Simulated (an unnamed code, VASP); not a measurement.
## PbI2 in two plane-wave programs

Wanted: the spread between two codes on one cell, functional and k mesh. The cell is taken from a series of runs on this material, whose earlier steps may have relaxed, scaled, displaced or heated it; both programs get it as it stands.

Method: plane waves, with VASP 6.6.1 beside it; PBEsol, spin-orbit coupling, in the unnamed code.

**1. The structure**

The structure is trigonal, space group P-3m1 (No. 164). Conventional cell: a = 4.555 Å, b = 4.555 Å, c = 6.977 Å, α = 90.00°, β = 90.00°, γ = 120.00°. Pb has 6 I at 3.21 Å nearest. I has 3 Pb at 3.21 Å nearest. Farther neighbours and most contacts between anions are not listed.

**2. The unnamed code: single point, PBEsol, spin-orbit coupling**

The unnamed code runs on its PAW fully relativistic soft_1 files.

With cell and atoms fixed, the geometry can't cause a difference; cores, projectors, grids and the points listed under the comparison can.

The input, input.yaml:

```yaml
crystal:
  lattice:
    - [4.555, 0.0, 0.0]
    - [-2.2775, 3.9447457142, 0.0]
    - [0.0, 0.0, 6.977]
  atoms:
    - { symbol: Pb, position: [0.0, 0.0, 0.0] }
    - { symbol: I, position: [0.6666666667, 0.3333333333, 0.735] }
    - { symbol: I, position: [0.3333333333, 0.6666666667, 0.265] }
kpoints:
  mp_grid: { grid: [6, 6, 4] }
  band_path:
    path:
      - [[0.0, 0.0, 0.0], [0.5, 0.0, 0.0], [0.33333333, 0.33333333, 0.0], [0.0, 0.0, 0.0], [0.0, 0.0, 0.5], [0.5, 0.0, 0.5], [0.33333333, 0.33333333, 0.5], [0.0, 0.0, 0.5]]
      - [[0.5, 0.0, 0.5], [0.5, 0.0, 0.0]]
      - [[0.33333333, 0.33333333, 0.0], [0.33333333, 0.33333333, 0.5]]
    npoints: 6
scf:
  occupations: { method: fixed }
  n_extra_bands: 14
hamiltonian:
  xc: pbesol
  pseudopotentials: { kind: paw_fr, paw: { folder: soft_1 }, xc_functional: pbe }
magnetization:
  noncollinear: true
  spin_orbit: true
output:
  optics:
    e_range: [0, 14]
    de: 0.025
    sigma: 0.1
    nscf_kmesh: { grid: [9, 9, 5] }
    kdotp_interpolation: "on"
    bands: { spectra_wanted_up_to: 14 }
  write_bands: true
```

Command:

```bash
$ dft run input.yaml --threads 4 --pin off --max-ram 8192MiB --backend cpu --events-out ev --progress --plain --runs-dir out
```

Numbers of over 12 decimals in the logs are rounded to 6 here.

Log:

```text
scf.n_extra_bands = 14 over 48 filled bands (N_el = 48.0): the run solves 62 bands
Engine: dft, x86_64-unknown-linux-gnu
Pseudopotentials: kind: paw_fr
Pseudopotential: Pb, paw, valence charge 14, recommended cutoff 420 eV (normal), soft_1/Pb.paw
Pseudopotential: I, paw, valence charge 17, recommended cutoff 420 eV (normal), soft_1/I.paw
Functional definition: PBEsol
  exchange = pbesol_x
  correlation = pbesol_c
non-collinear run that drives no moment, with spin-orbit: no starting moment large enough to seed its density (crystal.atoms[].spin), no starting occupations that ask for one, no magnetisation constraint and no magnetic field, so the semilocal B_xc is pinned to zero
Crystal: 3 atoms, lattice volume = 125.365 Å³
Basis set: ecut = 420 eV, 2453 PW (Γ)
Bands: 62, of which v1, the nominal top of the filled ones, is band 48 counted from 1 (47 counted from 0)
Symmetry: 12 space group operations + 12 with time reversal
Magnetic group: BNS 164.86 (UNI 1316), of the structure as read, at distance tolerance 5.0e-5 Å
k-points: 24 of 144
Projection manifold: j_resolved (fully-relativistic pseudo-atomic orbitals)
Non-local potential: Pb, projectors of the file, resolved by j, l = 0: 2, l = 1: 4, l = 2: 4, l = 3: 2
Non-local potential: I, projectors of the file, resolved by j, l = 0: 2, l = 1: 4, l = 2: 4, l = 3: 2
PAW form: soft (Blöchl's): semilocal exchange-correlation on the pseudo side does not see the compensation charge
PAW frozen core: Pb, regenerated for the run's functional, and the local potential with it (the file was generated under x = pbe(κ = 0.804, μ = 0.219515), c = pbe(β = 0.066725))
PAW frozen core: I, regenerated for the run's functional, and the local potential with it (the file was generated under x = pbe(κ = 0.804, μ = 0.219515), c = pbe(β = 0.066725))
PAW one-centre angular grid: Pb, 590 points (default); XC on 64 Gauss nodes
PAW one-centre angular grid: I, 590 points (default); XC on 64 Gauss nodes
Initial density: superposition of atomic densities (chi_scale 0.1, normalization cell, long waves kept (reshape's long-wave potential 0.06 eV rms))
Initial wavefunctions: pseudopotential atomic-orbital guess
Functional: x = pbesol(κ = 0.804, μ = 0.123457), c = pbesol(β = 0.046)
SCF iter   1: F=—  HF=-26667.462222 eV  |F-HF|=—  |Δ(HF+E_count)|=         —  Δρ=1.24e-2  dr2=4.04e-1  dr2_m=0.00e0 (ungated)  ethr=3.10e-3  |M|=0.00e0 ∫|m|=0.00e0 μB  |m|>n=0.0e0 m-floor=0.0e0 τ_xc=0.0e0  β_m=0.30  ⟨swp⟩=5.5  Hψ=3010  notcnv=0  defer=212
preconditioner: auto → Resta (q_TF=auto, 2.325 Å⁻¹)  ε∞=2.4  [insulator: Δε(μ)=1.170 eV  Ē_g=14.763 eV  n_scr=22 (ndim 8)  ℏωp=17.5 eV  f_vac=0.095  ε∞_Penn≈2.4]
spin=Noncollinear: Resta preconditioning applied to the charge; magnetization (m_x, m_y, m_z) channels mix plain (no charge-response kernel on spin).
SCF iter   2: F=—  HF=-26667.385564 eV  |F-HF|=—  |Δ(HF+E_count)|=   7.67e-2  Δρ=7.75e-3  dr2=9.97e-2  dr2_m=0.00e0 (ungated)  ethr=8.42e-4  |M|=0.00e0 ∫|m|=0.00e0 μB  |m|>n=0.0e0 m-floor=0.0e0 τ_xc=0.0e0  β_m=0.45  ⟨swp⟩=3.0  Hψ=958  notcnv=0  defer=240
SCF iter   3: F=—  HF=-26667.381193 eV  |F-HF|=—  |Δ(HF+E_count)|=   4.37e-3  Δρ=3.09e-3  dr2=1.16e-2  dr2_m=0.00e0 (ungated)  ethr=2.08e-4  |M|=0.00e0 ∫|m|=0.00e0 μB  |m|>n=0.0e0 m-floor=0.0e0 τ_xc=0.0e0  β_m=0.73  ⟨swp⟩=3.2  Hψ=1091  notcnv=0  defer=240
SCF iter   4: F=—  HF=-26667.384970 eV  |F-HF|=—  |Δ(HF+E_count)|=   3.78e-3  Δρ=6.49e-4  dr2=1.16e-3  dr2_m=0.00e0 (ungated)  ethr=2.42e-5  |M|=0.00e0 ∫|m|=0.00e0 μB  |m|>n=0.0e0 m-floor=0.0e0 τ_xc=0.0e0  β_m=0.83  ⟨swp⟩=3.0  Hψ=966  notcnv=0  defer=240
SCF iter   5: F=—  HF=-26667.384925 eV  |F-HF|=—  |Δ(HF+E_count)|=   4.54e-5  Δρ=1.88e-4  dr2=6.84e-5  dr2_m=0.00e0 (ungated)  ethr=2.42e-6  |M|=0.00e0 ∫|m|=0.00e0 μB  |m|>n=0.0e0 m-floor=0.0e0 τ_xc=0.0e0  β_m=0.75  ⟨swp⟩=2.9  Hψ=1438  notcnv=0  defer=240
SCF iter   6: F=—  HF=-26667.384920 eV  |F-HF|=—  |Δ(HF+E_count)|=   4.82e-6  Δρ=5.44e-5  dr2=4.67e-6  dr2_m=0.00e0 (ungated)  ethr=1.43e-7  |M|=0.00e0 ∫|m|=0.00e0 μB  |m|>n=0.0e0 m-floor=0.0e0 τ_xc=0.0e0  β_m=0.87  ⟨swp⟩=3.0  Hψ=1398  notcnv=0  defer=240
SCF iter   7: F=—  HF=-26667.385008 eV  |F-HF|=—  |Δ(HF+E_count)|=   8.78e-5  Δρ=1.01e-5  dr2=1.65e-7  dr2_m=0.00e0 (ungated)  ethr=9.73e-9  |M|=0.00e0 ∫|m|=0.00e0 μB  |m|>n=0.0e0 m-floor=0.0e0 τ_xc=0.0e0  β_m=0.94  ⟨swp⟩=3.0  Hψ=1262  notcnv=0  defer=240
SCF iter   8: F=—  HF=-26667.385009 eV  |F-HF|=—  |Δ(HF+E_count)|=   4.46e-7  Δρ=3.85e-6  dr2=2.95e-8  dr2_m=0.00e0 (ungated)  ethr=3.43e-10  |M|=0.00e0 ∫|m|=0.00e0 μB  |m|>n=0.0e0 m-floor=0.0e0 τ_xc=0.0e0  β_m=0.91  ⟨swp⟩=2.1  Hψ=1232  notcnv=0  defer=240
SCF iter   9: F=—  HF=-26667.385009 eV  |F-HF|=—  |Δ(HF+E_count)|=   5.30e-8  Δρ=9.48e-7  dr2=1.73e-9  dr2_m=0.00e0 (ungated)  ethr=6.15e-11  |M|=0.00e0 ∫|m|=0.00e0 μB  |m|>n=0.0e0 m-floor=0.0e0 τ_xc=0.0e0  β_m=0.94  ⟨swp⟩=2.0  Hψ=1230  notcnv=0  defer=240
SCF iter  10: F=—  HF=-26667.385009 eV  |F-HF|=—  |Δ(HF+E_count)|=   4.23e-9  Δρ=3.13e-7  dr2=1.76e-10  dr2_m=0.00e0 (ungated)  ethr=3.61e-12  |M|=0.00e0 ∫|m|=0.00e0 μB  |m|>n=0.0e0 m-floor=0.0e0 τ_xc=0.0e0  β_m=0.96  ⟨swp⟩=2.1  Hψ=1233  notcnv=0  defer=240
SCF iter  11: F=—  HF=-26667.385009 eV  |F-HF|=—  |Δ(HF+E_count)|=  4.80e-10  Δρ=7.45e-8  dr2=1.18e-11  dr2_m=0.00e0 (ungated)  ethr=1.00e-12  |M|=0.00e0 ∫|m|=0.00e0 μB  |m|>n=0.0e0 m-floor=0.0e0 τ_xc=0.0e0  β_m=0.98  ⟨swp⟩=2.0  Hψ=839  notcnv=0  defer=240
SCF iter  12: F=-26667.385009 eV  HF=-26667.385009 eV  |F-HF|=7.28e-12  |Δ(HF+E_count)|=  2.18e-11  Δρ=1.87e-8  dr2=7.06e-13  dr2_m=0.00e0 (ungated)  ethr=1.00e-12  |M|=0.00e0 ∫|m|=0.00e0 μB  |m|>n=0.0e0 m-floor=0.0e0 τ_xc=0.0e0  ⟨swp⟩=18.3  Hψ=4296  notcnv=0
SCF 1 converged in 12 iterations: F = -26667.385009 eV  dr2 = 7.06e-13
  greatest PAW one-centre occupation: 0.999 electrons in one spin orbital (limit 2), on the I atom at site 1 (counted from 0), in its partial waves of l = 2
NSCF: frozen V_eff on 57 k-points
NSCF: frozen V_eff on 50 k-points
output.optics: what the bands over the 121 summed would add to eps1, eps2 and the energy-loss function is held between a lower and an upper bound (8 Lanczos steps). eps1, eps2 and their loss function (loss_summed_bands) are given on every row as the summed bands alone make them. Along an axis, on a row where the two bounds hold the loss function to about 1 % of the greater of itself and 0.5 % of |1/eps|, its cell (loss_completed) is given, with the completed eps1 and eps2 that it is formed of (a cell that is left empty reads nan in the table and null in the record). The two bounds hold it so along every axis on all 561 rows up to 14.000 eV. [rest of the remark cut]
SCF converged after 12 iterations
Magnetization: |M| = 0.0000 μB,  M = (+0.0000, +0.0000, +0.0000) μB
Absolute magnetization: 0.0000 μB (∫|m|)
  site 0: m = (+0.0000, +0.0000, +0.0000) μB, |m| = 0.0000 μB  (R = 1.33 Å)
  site 1: m = (+0.0000, +0.0000, +0.0000) μB, |m| = 0.0000 μB  (R = 1.33 Å)
  site 2: m = (+0.0000, +0.0000, +0.0000) μB, |m| = 0.0000 μB  (R = 1.33 Å)
Free energy (F): -26667.385009 eV
Harris-Foulkes:  -26667.385009 eV  (|F-HF|=7.28e-12)
Internal energy: -26667.385009 eV  (E = F + TS)
E sigma→0 (E₀):  -26667.385009 eV
Fermi energy:    5.286263 eV
--- Per-component energies (eV) ---
  E_band       = -869.203608
  E_kinetic    = 612.339095
  E_local      = -5818.045590  (includes V_loc(G=0)·N_el)
  E_nonlocal   = 541.164305
  E_hartree    = 2538.968396
  E_xc         = -419.887455
  E_vxc        = -361.176946  (∫ρ·V_xc dr)
  E_paw        = -19691.139534  (= ΣΔE_a)
  E_vpaw       = -921.416302  (= ΣTr[D̂ρ^β])
  E_aug_tail   = -0.004955  (compensation charges beyond the density's cutoff)
  E_ewald      = -4431.685384
  E_core_change = 0.906113  (= ΣΔE_core)
  E_smearing   = -0.000000  (= −TS)
  E_closure    = 0.000000  (closes the sum)
  Σ components = -26667.385009   (vs F -26667.385009, Δ=0.00e0)
--- Band table (eV; the first three rows and the last of 24) ---
  k-point 0: bands = [... 44 lower, 4.5024, 4.5024, 4.6869, 4.6869, 6.8404, 6.8404, 8.3092, 8.3092, ... 10 higher]
  k-point 1: bands = [... 44 lower, 4.6261, 4.6261, 5.0476, 5.0476, 6.7491, 6.7491, 8.1973, 8.1973, ... 10 higher]
  k-point 2: bands = [... 44 lower, 4.6920, 4.6920, 5.2863, 5.2863, 6.6507, 6.6507, 8.0898, 8.0898, ... 10 higher]
  k-point 23: bands = [... 44 lower, 4.4006, 4.4006, 5.1380, 5.1380, 7.8111, 7.8111, 8.7395, 8.7395, ... 10 higher]
```

Run time: 7.2 min. Hardware: 4 threads of AMD EPYC 7B13 (Zen 3), shared host; peak memory 3.6 GiB.

In the SCF lines HF is the Harris–Foulkes energy and dr2 the Hartree energy of the density residual, in eV; the loop may stop once dr2 is under the threshold and the program's other checks hold. Hψ counts applications of the Hamiltonian.

(Continued in part 2 of 2.)

[Lines on the potential files, build, host, timing and source positions are cut from VASP's logs without a mark.]

[Logs are printed without paths, hosts, clocks, repeated set-up lines and the standing remarks that a program may print on its own settings, such as how far it seeks lower states.]

[Hosts, paths, dates, database ids (printed as entryN), source tags and the programs' standing remarks are cut or masked in the printed files.]

[VASP runs that did not converge can be left out without a line of their own.]
